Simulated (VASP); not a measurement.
# La5Ga2Br6 (a cell with a defect) in VASP: notebook, part 2 of 2

VASP 6.6.1. Earlier steps stand in the parts before.

## Step 4: Single point, PBE

Contents of INCAR:

```
PREC     = Accurate       # precision mode
ENCUT    = 520            # plane-wave cutoff, eV
EDIFF    = 1E-6           # SCF threshold, eV
ISMEAR   = 1              # smearing method
SIGMA    = 0.15           # smearing width, eV
LREAL    = False          # projectors in reciprocal space
LASPH    = True           # aspherical terms in the spheres
NELM     = 100            # most SCF steps
ALGO     = Normal         # electronic algorithm
ISIF     = 2              # what is computed and relaxed
LWAVE    = False          # write WAVECAR
LCHARG   = False          # write CHGCAR
GGA      = PE             # functional
NBANDS   = 74             # bands
```

Contents of KPOINTS:

```
Automatic mesh
0
Gamma
  2 2 1
```

Contents of POSCAR:

```
La5Ga2Br6
1.0
    6.0289410000      0.0000000000      0.0000000000
    0.0000000000      6.0289410000      0.0000000000
    0.0000000000      0.0000000000     12.0578820000
La Br Ga
5 6 2
Direct
    0.4738974888      0.5246344258      0.0050210311
   -0.0397554065      0.5083854694      0.2558210472
    0.4674837588      0.0156991087      0.2621217391
    0.3526465096      0.5244226142      0.5392919752
    0.6181863448      0.0260009179      0.7534012192
    0.5172266572      0.0228388369      0.0038209861
   -0.0180608833      0.4816535773      0.0044837891
   -0.0291926891      0.0075125963      0.2251627608
    0.4282763756      0.0159328147      0.5149214431
   -0.1083716029      0.3732731835      0.4950849577
    0.1059423206     -0.0552816821      0.7605853167
    0.4616097587      0.5217715682      0.2601599518
    0.6018388636      0.5246345917      0.7571558587
```

Potentials or basis: VASP PAW PBE potentials, release 64 (La, Br, Ga_d).

On the command line:

```console
$ cat potpaw_PBE.64/La/POTCAR potpaw_PBE.64/Br/POTCAR potpaw_PBE.64/Ga_d/POTCAR > POTCAR
$ mpirun -np 1 vasp_std > vasp.out
```

OUTCAR:

```text
PREC = Accurate
   ENCUT = 520
   EDIFF = 1E-6
   ISMEAR = 1
   LREAL = False
   LASPH = True
   NELM = 100
   ISIF = 2
   GGA = PE

 ion  position               nearest neighbor table
   1  0.474  0.525  0.005-   7 2.98   6 3.02   6 3.04   7 3.07  12 3.08  13 3.09
   2  0.960  0.508  0.256-  12 3.01  12 3.02  10 3.03   8 3.03   7 3.04   8 3.04
   3  0.467  0.016  0.262-  12 2.98   8 3.03  12 3.05   9 3.06   8 3.07   6 3.13
   4  0.353  0.524  0.539-  10 2.97   9 3.01  13 3.03   9 3.11
   5  0.618  0.026  0.753-  11 2.98  13 3.01  13 3.02   6 3.08   9 3.10  11 3.13
   6  0.517  0.023  0.004-   1 3.02   1 3.04   5 3.08   3 3.13
   7  0.982  0.482  0.004-   1 2.98   2 3.04   1 3.07
   8  0.971  0.008  0.225-   3 3.03   2 3.03   2 3.04   3 3.07
   9  0.428  0.016  0.515-   4 3.01   3 3.06   5 3.10   4 3.11
  10  0.892  0.373  0.495-   4 2.97   2 3.03
  11  0.106  0.945  0.761-   5 2.98   5 3.13
  12  0.462  0.522  0.260-   3 2.98   2 3.01   2 3.02   3 3.05   1 3.08
  13  0.602  0.525  0.757-   5 3.01   5 3.02   4 3.03   1 3.09

  LATTYP: Found a simple tetragonal cell.
 ALAT       =     6.0289410000
 C/A-ratio  =     2.0000000000

  Lattice vectors:

 A1 = (   6.0289410000,   0.0000000000,   0.0000000000)
 A2 = (   0.0000000000,   6.0289410000,   0.0000000000)
 A3 = (   0.0000000000,   0.0000000000,  12.0578820000)

Analysis of symmetry for initial positions (statically):
=====================================================================
 Subroutine PRICEL returns:
 Original cell was already a primitive cell.

 Routine SETGRP: Setting up the symmetry group for a
 simple tetragonal supercell.

 Subroutine GETGRP returns: Found  1 space group operations
 (whereof  1 operations were pure point group operations)
 out of a pool of 16 trial point group operations.

The static configuration has the point symmetry C_1 .

[... 142 lines left out ...]
   LEPSILON=     F    determine dielectric tensor
   LRPA    =     F    only Hartree local field effects (RPA)
 non-spin polarized calculation
 Methfessel and Paxton  Order N= 1 SIGMA  =   0.15
  energy-cutoff  :      520.00
  volume of cell :      438.28
 maximum number of plane-waves:     11822
 NGX is ok and might be reduce to    48
   NGX = 23   NGY = 23   NGZ = 45

 number of electron     123.0000001 magnetization

 Free energy of the ion-electron system (eV)
  ---------------------------------------------------
  ext. energy  EPLUGINS =         0.00000000
  ---------------------------------------------------
  free energy    TOTEN  =       -57.22121824 eV

  energy without entropy =      -57.21309547  energy(sigma->0) =      -57.21851065

 E-fermi :   5.1840     XC(G=0):  -8.6296

 val. band max:        5.1766520342   @ k =   0.5000   0.0000   0.0000
 cond. band min:       5.2370485256   @ k =   0.5000   0.5000   0.0000
 fundamental gap:      0.0603964914
 Fermi energy:         5.1839710509

 k-point     1 :       0.0000    0.0000    0.0000
  band No.  band energies     occupation
      1     -28.6092      2.00000
      2     -28.2932      2.00000
      3     -28.2837      2.00000
      4     -28.2739      2.00000
      5     -28.1779      2.00000
      6     -12.7802      2.00000
[... 293 lines left out ...]
     72       6.2672     -0.00000
     73       6.2878     -0.00000
 [bands above 73 left out]

------------------------ aborting loop because EDIFF is reached ----------------------------------------

  FORCE on cell =-STRESS in cart. coord.  units (eV):
  Direction    XX          YY          ZZ          XY          YZ          ZX
  --------------------------------------------------------------------------------------
  -------------------------------------------------------------------------------------
  Total        1.4087117      1.6629959     -0.4021955      0.7967959     -0.2374169      1.9196187
  in kB        5.1496725      6.0792314     -1.4702618      2.9127590     -0.8678989      7.0173389
  external PRESSURE =       3.2528807 kB  Pullay stress =       0.0000000 kB

 VOLUME and BASIS-vectors are now :
 -----------------------------------------------------------------------------
  energy-cutoff  :      520.00
  volume of cell :      438.28
      direct lattice vectors                 reciprocal lattice vectors
     6.028941000  0.000000000  0.000000000     0.165866609  0.000000000  0.000000000
     0.000000000  6.028941000  0.000000000     0.000000000  0.165866609  0.000000000
     0.000000000  0.000000000 12.057882000     0.000000000  0.000000000  0.082933305

 POSITION                                       TOTAL-FORCE (eV/Angst)
 -----------------------------------------------------------------------------------
      2.85710      3.16299      0.06054        -0.037333     -0.026631      0.057357
      5.78926      3.06503      3.08466        -0.061557      0.006376     -0.003169
      2.81843      0.09465      3.16063        -0.029990     -0.019409     -0.029421
      2.12609      3.16171      6.50272         0.483554     -0.175563     -0.527802
      3.72701      0.15676      9.08442        -0.100174     -0.059262      0.085240
      3.11833      0.13769      0.04607        -0.032656     -0.009143      0.044621
      5.92005      2.90386      0.05406        -0.031556      0.006845      0.025069
      5.85294      0.04529      2.71499        -0.042649      0.011839      0.085196
      2.58205      0.09606      6.20886         0.106112     -0.006968     -0.005529
      5.37558      2.25044      5.96968         0.015438      0.246638      0.135518
      0.63872      5.69565      9.17105        -0.068976      0.060272     -0.024953
      2.78302      3.14573      3.13698        -0.037252     -0.008832      0.102548
      3.62845      3.16299      9.12970        -0.162962     -0.026161      0.055324
 -----------------------------------------------------------------------------------
    total drift:                                0.000373     -0.001301     -0.000565

  FREE ENERGIE OF THE ION-ELECTRON SYSTEM (eV)
  ---------------------------------------------------
  free  energy   TOTEN  =       -57.2212182353 eV

  energy  without entropy=      -57.2130954733  energy(sigma->0) =      -57.21851065
```

Wall time 3.5 min (1 thread of Intel Xeon 6975P-C (Granite Rapids), shared host); peak memory 0.54 GiB.

What came out:

```yaml
Free_energy: -57.2212 eV
Pressure: 0.3 GPa
Largest_force: 0.737 eV/Å
Band_gap_on_the_k_mesh: none (metal or under the smearing width)
```

Forces in eV/Å, atoms in the order of the input:
```
La  -0.037 -0.027  0.057
La  -0.062  0.006 -0.003
La  -0.030 -0.019 -0.029
La   0.484 -0.176 -0.528
La  -0.100 -0.059  0.085
Br  -0.033 -0.009  0.045
Br  -0.032  0.007  0.025
Br  -0.043  0.012  0.085
Br   0.106 -0.007 -0.006
Br   0.015  0.247  0.136
Br  -0.069  0.060 -0.025
Ga  -0.037 -0.009  0.103
Ga  -0.163 -0.026  0.055
```

Caveat: the k mesh is coarse (spacing up to 0.52 Å⁻¹), so the values aren't converged; an odd number of electrons without spin polarisation forces a metal; a magnetic or distorted state may lie lower.

## Step 5: Single point, PBE

Contents of INCAR:

```
PREC = Accurate ; ENCUT = 520
EDIFF = 1E-7 ; ISMEAR = 1
SIGMA = 0.15 ; LREAL = F
LASPH = T ; NELM = 80
ALGO = Normal ; ISIF = 2
LWAVE = F ; LCHARG = F
GGA = PE ; NBANDS = 74
```

Contents of KPOINTS:

```
regular mesh
0
Gamma
  2 2 1
```

Contents of POSCAR:

```
La5Ga2Br6
1.0
    6.0289410000      0.0000000000      0.0000000000
    0.0000000000      6.0289410000      0.0000000000
    0.0000000000      0.0000000000     12.0578820000
La Br Ga
5 6 2
Direct
    0.4765551695      0.5287439370      0.0014069635
   -0.0337662949      0.5081701745      0.2572889667
    0.4690298014      0.0172735145      0.2674929975
    0.2440372198      0.5607391082      0.5956404284
    0.6276830375      0.0458526630      0.7479048145
    0.5183565406      0.0260050646      0.0020815430
   -0.0162608989      0.4793120384      0.0069863845
   -0.0273016439      0.0057041527      0.2204324109
    0.3988335597      0.0194201602      0.5185710061
   -0.1170965183      0.3235370855      0.4849796175
    0.1179051180     -0.0731330759      0.7663317654
    0.4598456014      0.5241758047      0.2538906916
    0.6315070922      0.5261247373      0.7553824129
```

On the command line:

```console
$ cat potpaw_PBE.64/La/POTCAR potpaw_PBE.64/Br/POTCAR potpaw_PBE.64/Ga_d/POTCAR > POTCAR
$ mpirun -np 1 vasp_std > vasp.out
```

It took 3.8 min on 1 thread of Intel Xeon 6975P-C (Granite Rapids), shared host; peak memory 0.54 GiB.

It converged, with:

- Free energy: -56.7368 eV
- Pressure: 0.2 GPa
- Largest force: 0.075 eV/Å
- Band gap on the k mesh: none (metal or under the smearing width)

Forces in eV/Å, atoms in the order of the input:
```
La  -0.017  0.012 -0.011
La   0.012 -0.005 -0.014
La  -0.003 -0.020 -0.010
La   0.006  0.010  0.003
La  -0.004  0.069 -0.009
Br   0.000 -0.002  0.001
Br   0.009  0.000 -0.001
Br  -0.005  0.017  0.008
Br  -0.004 -0.007  0.006
Br   0.014  0.012  0.003
Br   0.008 -0.018 -0.018
Ga   0.003  0.002  0.022
Ga  -0.017 -0.070  0.021
```

Stress tensor (GPa, compression positive):
```
 0.85  0.22  0.98
 0.22 -0.07  0.00
 0.98  0.00 -0.32
```

Levels at points of the mesh, in eV from the Fermi level:
```tsv
k point	band 58	band 59	band 60	band 61	band 62	band 63	band 64	band 65
(0.00, 0.00, 0.00)	-0.74	-0.51	-0.46	-0.10	0.13	0.16	0.47	0.51
(0.50, 0.00, 0.00)	-0.91	-0.83	-0.60	-0.10	0.07	0.13	0.52	0.69
(0.00, 0.50, 0.00)	-1.31	-1.01	-0.84	-0.56	-0.42	0.37	0.64	0.67
(0.50, 0.50, 0.00)	-1.60	-1.35	-1.19	-0.69	-0.42	0.64	0.70	0.74
```

Caveat: the k mesh is coarse (spacing up to 0.52 Å⁻¹), so the values aren't converged; an odd number of electrons without spin polarisation forces a metal; a magnetic or distorted state may lie lower.
